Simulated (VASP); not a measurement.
# Cs2ScInF6 (Fm-3m) in VASP: single point with PBEsol

Aim: the single point of Cs2ScInF6 with PBEsol.

All numbers are computed with VASP 6.6.1; they aren't measurements. Logs are shortened: lines on timing, memory, paths and dates and some standing lists are left out, and cuts for length are marked.

### 1 The structure

It takes space group Fm-3m (No. 225, cubic). Conventional cell: a = 9.480 Å, b = 9.480 Å, c = 9.480 Å, α = 90.00°, β = 90.00°, γ = 90.00°. Around Cs (site symmetry -43m) lie 12 F at 3.37 Å. Sc (site symmetry m-3m) has 6 F at 2.05 Å as nearest neighbours. In (site symmetry m-3m) is surrounded by 6 F at 2.69 Å. F (site symmetry 4mm) is surrounded by 1 Sc at 2.05 Å.

The cell comes from a database or a generator and needn't be the stable form of this composition.

### 2 Single point, PBEsol

Contents of INCAR:

```
PREC = Accurate ; ENCUT = 520
EDIFF = 1E-7 ; ISMEAR = 0
SIGMA = 0.01 ; LREAL = F
LASPH = T ; NELM = 80
ALGO = Normal ; ISIF = 2
LWAVE = F ; LCHARG = F
GGA = PS ; NBANDS = 53
```

Contents of KPOINTS:

```
regular mesh
0
Gamma
  4 4 4
```

Contents of POSCAR:

```
Cs2ScInF6
1.0
    0.0000000000      4.7397600000      4.7397600000
    4.7397600000      0.0000000000      4.7397600000
    4.7397600000      4.7397600000      0.0000000000
Cs Sc In F
2 1 1 6
Direct
    0.7500000000      0.7500000000      0.7500000000
    0.2500000000      0.2500000000      0.2500000000
    0.0000000000      0.0000000000      0.0000000000
    0.5000000000      0.5000000000      0.5000000000
    0.7840500000      0.2159500000      0.2159500000
    0.2159500000      0.2159500000      0.7840500000
    0.2159500000      0.7840500000      0.7840500000
    0.2159500000      0.7840500000      0.2159500000
    0.7840500000      0.2159500000      0.7840500000
    0.7840500000      0.7840500000      0.2159500000
```

Potentials or basis: VASP PAW PBE potentials, release 64 (Cs_sv, Sc_sv, In_d, F).

The run is started by

```sh
$ cat potpaw_PBE.64/Cs_sv/POTCAR potpaw_PBE.64/Sc_sv/POTCAR potpaw_PBE.64/In_d/POTCAR potpaw_PBE.64/F/POTCAR > POTCAR
$ mpirun -np 1 vasp_std > vasp.out
```

OUTCAR:

```text
PREC = Accurate
   ENCUT = 520
   EDIFF = 1E-7
   ISMEAR = 0
   LREAL = F
   LASPH = T
   NELM = 80
   ISIF = 2
   GGA = PS

 ion  position               nearest neighbor table
   1  0.750  0.750  0.750-
   2  0.250  0.250  0.250-
   3  0.000  0.000  0.000-   5 2.05   6 2.05   7 2.05   8 2.05   9 2.05  10 2.05
   4  0.500  0.500  0.500-   5 2.69   6 2.69   7 2.69   8 2.69   9 2.69  10 2.69
   5  0.784  0.216  0.216-   3 2.05   4 2.69
   6  0.216  0.216  0.784-   3 2.05   4 2.69
   7  0.216  0.784  0.784-   3 2.05   4 2.69
   8  0.216  0.784  0.216-   3 2.05   4 2.69
   9  0.784  0.216  0.784-   3 2.05   4 2.69
  10  0.784  0.784  0.216-   3 2.05   4 2.69

  LATTYP: Found a face centered cubic cell.
 ALAT       =     9.4795200000

  Lattice vectors:

 A1 = (   0.0000000000,   4.7397600000,   4.7397600000)
 A2 = (   4.7397600000,   0.0000000000,   4.7397600000)
 A3 = (   4.7397600000,   4.7397600000,   0.0000000000)

Analysis of symmetry for initial positions (statically):
=====================================================================
 Subroutine PRICEL returns:
 Original cell was already a primitive cell.

 Routine SETGRP: Setting up the symmetry group for a
 face centered cubic supercell.

 Subroutine GETGRP returns: Found 48 space group operations
 (whereof 48 operations were pure point group operations)
 out of a pool of 48 trial point group operations.

The static configuration has the point symmetry O_h .

Analysis of symmetry for dynamics (positions and initial velocities):
=====================================================================
 Subroutine PRICEL returns:
 Original cell was already a primitive cell.

 Routine SETGRP: Setting up the symmetry group for a
 face centered cubic supercell.

 Subroutine GETGRP returns: Found 48 space group operations
 (whereof 48 operations were pure point group operations)
 out of a pool of 48 trial point group operations.

The dynamic configuration has the point symmetry O_h .

 Subroutine INISYM returns: Found 48 space group operations
 (whereof 48 operations are pure point group operations),
 and found     1 'primitive' translations

----------------------------------------------------------------------------------------

                                     Primitive cell

  volume of cell :     212.9605

  direct lattice vectors                    reciprocal lattice vectors
     0.000000000  4.739760000  4.739760000    -0.105490573  0.105490573  0.105490573
     4.739760000  0.000000000  4.739760000     0.105490573 -0.105490573  0.105490573
     4.739760000  4.739760000  0.000000000     0.105490573  0.105490573 -0.105490573

  length of vectors
     6.703032874  6.703032874  6.703032874     0.182715033  0.182715033  0.182715033

  position of ions in fractional coordinates (direct lattice)
     0.750000000  0.750000000  0.750000000
     0.250000000  0.250000000  0.250000000
     0.000000000  0.000000000  0.000000000
     0.500000000  0.500000000  0.500000000
     0.784050000  0.215950000  0.215950000
     0.215950000  0.215950000  0.784050000
     0.215950000  0.784050000  0.784050000
     0.215950000  0.784050000  0.215950000
     0.784050000  0.215950000  0.784050000
     0.784050000  0.784050000  0.215950000

  ion indices of the primitive-cell ions
   primitive index   ion index
                 1           1
                 2           2
                 3           3
                 4           4
                 5           5
                 6           6
                 7           7
                 8           8
                 9           9
                10          10

----------------------------------------------------------------------------------------

 KPOINTS: regular mesh

Automatic generation of k-mesh.
 Grid dimensions read from file:
 generate k-points for:    4    4    4

 Generating k-lattice:

  Cartesian coordinates                     Fractional coordinates (reciprocal lattice)
    -0.026372643  0.026372643  0.026372643     0.250000000  0.000000000  0.000000000
     0.026372643 -0.026372643  0.026372643     0.000000000  0.250000000  0.000000000
     0.026372643  0.026372643 -0.026372643     0.000000000  0.000000000  0.250000000

  Length of vectors
     0.045678758  0.045678758  0.045678758

  Shift w.r.t. Gamma in fractional coordinates (k-lattice)
     0.000000000  0.000000000  0.000000000

 Subroutine IBZKPT returns following result:
 ===========================================

 Found      8 irreducible k-points:

 Following reciprocal coordinates:
            Coordinates               Weight
  0.000000  0.000000  0.000000      1.000000
  0.250000  0.000000  0.000000      8.000000
  0.500000  0.000000  0.000000      4.000000
  0.250000  0.250000  0.000000      6.000000
  0.500000  0.250000  0.000000     24.000000
 -0.250000  0.250000  0.000000     12.000000
  0.500000  0.500000  0.000000      3.000000
 -0.250000  0.500000  0.250000      6.000000
   k-points           NKPTS =      8   k-points in BZ     NKDIM =      8   number of bands    NBANDS=     53
   number of dos      NEDOS =    301   number of ions     NIONS =     10
   total plane-waves  NPLWV = 125000
   dimension x,y,z NGX =    50 NGY =   50 NGZ =   50
   dimension x,y,z NGXF=   100 NGYF=  100 NGZF=  100
   ions per type =               2   1   1   6
   NGX,Y,Z   is equivalent  to a cutoff of  12.40, 12.40, 12.40 a.u.
   NGXF,Y,Z  is equivalent  to a cutoff of  24.80, 24.80, 24.80 a.u.
 SYSTEM =  unknown system
   PREC   = accura    normal or accurate (medium, high low for compatibility)
   ISTART =      0    job   : 0-new  1-cont  2-samecut
   ICHARG =      2    charge: 1-file 2-atom 10-const
   ISPIN  =      1    spin polarized calculation?
   LNONCOLLINEAR =      F non collinear calculations
   LSORBIT =      F    spin-orbit coupling
   LASPH  =      T    aspherical Exc in radial PAW
   ENCUT  =  520.0 eV  38.22 Ry    6.18 a.u.  12.46 12.46 12.46*2*pi/ulx,y,z
   NELM   =     80;   NELMIN=  2; NELMDL= -5     # of ELM steps
   EDIFF  = 0.1E-06   stopping-criterion for ELM
   LREAL  =      F    real-space projection
   EDIFFG = 0.1E-05   stopping-criterion for IOM
   NSW    =      0    number of steps for IOM
   IBRION =     -1    ionic relax: 0-MD 1-quasi-New 2-CG
   NFREE  =      0    steps in history (QN), initial steepest desc. (CG)
   ISIF   =      2    stress and relaxation
   ISYM   =      2    0-nonsym 1-usesym 2-fastsym
   POTIM  = 0.5000    time-step for ionic-motion
   TEBEG  =    0.0;   TEEND  =   0.0 temperature during run
   PSTRESS=    0.0 pullay stress
   NELECT =      84.0000    total number of electrons
   NUPDOWN=      -1.0000    fix difference up-down
   EMIN   =  10.00;   EMAX   =-10.00  energy-range for DOS
   EFERMI =   0.00;   METHOD = LEGACY
   ISMEAR =     0;   SIGMA  =   0.01  broadening in eV -4-tet -1-fermi 0-gaus
   EFERMI_NEDOS =   21; number of points for ismear=-14 and -15
   IALGO  =     38    algorithm
   IMIX   =      4    mixing-type and parameters
     AMIX     =   0.40;   BMIX     =  1.00
     AMIX_MAG =   1.60;   BMIX_MAG =  1.00
  volume/ion in A,a.u.               =      21.30       143.71
  Fermi-wavevector in a.u.,A,eV,Ry     =   1.200609  2.268822 19.612279  1.441462
  Thomas-Fermi vector in A             =   2.336440
   LORBIT       =      0    0 simple, 1 ext, 2 COOP (PROOUT), +10 PAW based schemes
   GGA     = PS    functional components
   LHFCALC =     F    Hartree Fock is set to
   AEXX    =    0.0000 exact exchange contribution
   IVDW    =     0    specifies the selected vdW correction
   LEPSILON=     F    determine dielectric tensor
   LRPA    =     F    only Hartree local field effects (RPA)
 non-spin polarized calculation
 Gauss-broadening in eV      SIGMA  =   0.01
  energy-cutoff  :      520.00
  volume of cell :      212.96
 maximum number of plane-waves:      5769
 NGX is ok and might be reduce to    50
   NGX = 25   NGY = 25   NGZ = 25

 number of electron      83.9999978 magnetization

 Free energy of the ion-electron system (eV)
  ---------------------------------------------------
  ext. energy  EPLUGINS =         0.00000000
  ---------------------------------------------------
  free energy    TOTEN  =       -53.63129641 eV

  energy without entropy =      -53.63129641  energy(sigma->0) =      -53.63129641

 E-fermi :   0.4757     XC(G=0):  -8.8142

 val. band max:        0.3910512620   @ k =   0.5000   0.0000   0.0000
 cond. band min:       4.4809210683   @ k =   0.2500   0.2500   0.0000
 fundamental gap:      4.0898698063
 Fermi energy:         0.4756632531

 k-point     1 :       0.0000    0.0000    0.0000
  band No.  band energies     occupation
      1     -47.5120      2.00000
      2     -26.4567      2.00000
      3     -26.4567      2.00000
      4     -26.4567      2.00000
      5     -21.2145      2.00000
      6     -20.9938      2.00000
[... 45 lines left out ...]
     52       7.4015      0.00000
     53       7.4015      0.00000

 k-point     2 :       0.2500    0.0000    0.0000
  band No.  band energies     occupation
      1     -47.5120      2.00000
      2     -26.4569      2.00000
      3     -26.4567      2.00000
      4     -26.4567      2.00000
      5     -21.1920      2.00000
      6     -20.9955      2.00000
[... 45 lines left out ...]
     52       7.4690      0.00000
     53       7.4702      0.00000

 k-point     3 :       0.5000    0.0000    0.0000
  band No.  band energies     occupation
      1     -47.5120      2.00000
      2     -26.4572      2.00000
      3     -26.4567      2.00000
      4     -26.4567      2.00000
      5     -21.1674      2.00000
      6     -20.9972      2.00000
[... 45 lines left out ...]
     52       7.6319      0.00000
     53       7.6490      0.00000

 k-point     4 :       0.2500    0.2500    0.0000
  band No.  band energies     occupation
      1     -47.5120      2.00000
      2     -26.4569      2.00000
      3     -26.4568      2.00000
      4     -26.4568      2.00000
      5     -21.1857      2.00000
      6     -21.0017      2.00000
[... 45 lines left out ...]
     52       7.3522      0.00000
     53       7.7415      0.00000

 k-point     5 :       0.5000    0.2500    0.0000
  band No.  band energies     occupation
      1     -47.5120      2.00000
      2     -26.4570      2.00000
      3     -26.4568      2.00000
      4     -26.4567      2.00000
      5     -21.1622      2.00000
      6     -21.0064      2.00000
[... 45 lines left out ...]
     52       7.4229      0.00000
     53       7.4671      0.00000

 k-point     6 :      -0.2500    0.2500    0.0000
  band No.  band energies     occupation
      1     -47.5120      2.00000
      2     -26.4570      2.00000
      3     -26.4568      2.00000
      4     -26.4567      2.00000
      5     -21.1692      2.00000
      6     -21.0003      2.00000
[... 45 lines left out ...]
     52       7.5508      0.00000
     53       7.6890      0.00000

 k-point     7 :       0.5000    0.5000    0.0000
  band No.  band energies     occupation
      1     -47.5120      2.00000
      2     -26.4570      2.00000
      3     -26.4568      2.00000
      4     -26.4568      2.00000
      5     -21.1570      2.00000
      6     -21.0143      2.00000
[... 45 lines left out ...]
     52       7.2310      0.00000
     53       7.4773      0.00000

 k-point     8 :      -0.2500    0.5000    0.2500
  band No.  band energies     occupation
      1     -47.5120      2.00000
      2     -26.4569      2.00000
      3     -26.4569      2.00000
      4     -26.4568      2.00000
      5     -21.1551      2.00000
      6     -21.0097      2.00000
[... 45 lines left out ...]
     52       7.3588      0.00000
     53       7.5647      0.00000

------------------------ aborting loop because EDIFF is reached ----------------------------------------

  FORCE on cell =-STRESS in cart. coord.  units (eV):
  Direction    XX          YY          ZZ          XY          YZ          ZX
  --------------------------------------------------------------------------------------
  -------------------------------------------------------------------------------------
  Total       -3.3315923     -3.3315923     -3.3315923      0.0000000     -0.0000000      0.0000000
  in kB      -25.0647501    -25.0647501    -25.0647501      0.0000000     -0.0000000      0.0000000
  external PRESSURE =     -25.0647501 kB  Pullay stress =       0.0000000 kB

 VOLUME and BASIS-vectors are now :
 -----------------------------------------------------------------------------
  energy-cutoff  :      520.00
  volume of cell :      212.96
      direct lattice vectors                 reciprocal lattice vectors
     0.000000000  4.739760000  4.739760000    -0.105490573  0.105490573  0.105490573
     4.739760000  0.000000000  4.739760000     0.105490573 -0.105490573  0.105490573
     4.739760000  4.739760000  0.000000000     0.105490573  0.105490573 -0.105490573

 POSITION                                       TOTAL-FORCE (eV/Angst)
 -----------------------------------------------------------------------------------
      7.10964      7.10964      7.10964        -0.000000      0.000000      0.000000
      2.36988      2.36988      2.36988        -0.000000      0.000000      0.000000
      0.00000      0.00000      0.00000        -0.000000      0.000000      0.000000
      4.73976      4.73976      4.73976        -0.000000      0.000000      0.000000
      2.04710      4.73976      4.73976        -0.144166      0.000000      0.000000
      4.73976      4.73976      2.04710        -0.000000      0.000000     -0.144166
      7.43242      4.73976      4.73976         0.144166      0.000000      0.000000
      4.73976      2.04710      4.73976        -0.000000     -0.144166      0.000000
      4.73976      7.43242      4.73976        -0.000000      0.144166      0.000000
      4.73976      4.73976      7.43242        -0.000000      0.000000      0.144166
 -----------------------------------------------------------------------------------
    total drift:                                0.000000      0.000000      0.000000

  FREE ENERGIE OF THE ION-ELECTRON SYSTEM (eV)
  ---------------------------------------------------
  free  energy   TOTEN  =       -53.6312964119 eV

  energy  without entropy=      -53.6312964119  energy(sigma->0) =      -53.63129641
```

It took 2.7 min on 1 thread of Intel Xeon Platinum 8375C at 2.90GHz (Ice Lake), shared host; peak memory 0.4 GiB.

What came out:

```
Free energy            : -53.6313 eV
Pressure               : -2.5 GPa
Largest force          : 0.144 eV/Å
Band gap on the k mesh : 4.09 eV, indirect (least direct gap 4.27 eV)
```

Forces in eV/Å, atoms in the order of the input:
```
Cs   0.000  0.000  0.000
Cs   0.000  0.000  0.000
Sc   0.000  0.000  0.000
In   0.000  0.000  0.000
F   -0.144  0.000  0.000
F    0.000  0.000 -0.144
F    0.144  0.000  0.000
F    0.000 -0.144  0.000
F    0.000  0.144  0.000
F    0.000  0.000  0.144
```

Levels at points of the mesh, in eV from the valence-band top:
```
           k point  band 40  band 41  band 42  band 43  band 44  band 45
(0.00, 0.00, 0.00)    -2.34    -2.34    -0.55     4.50     4.50     4.50
(0.50, 0.00, 0.00)    -2.43    -2.40     0.00     4.27     4.38     4.38
(0.50, 0.50, 0.00)    -2.47    -2.35    -0.43     4.44     4.68     4.76
```

Caveat: the PAW data sets were made with another functional, which shifts forces and pressure a little; spin-orbit coupling is left out, which moves the levels of the heavy elements. A k mesh can miss the band edges.
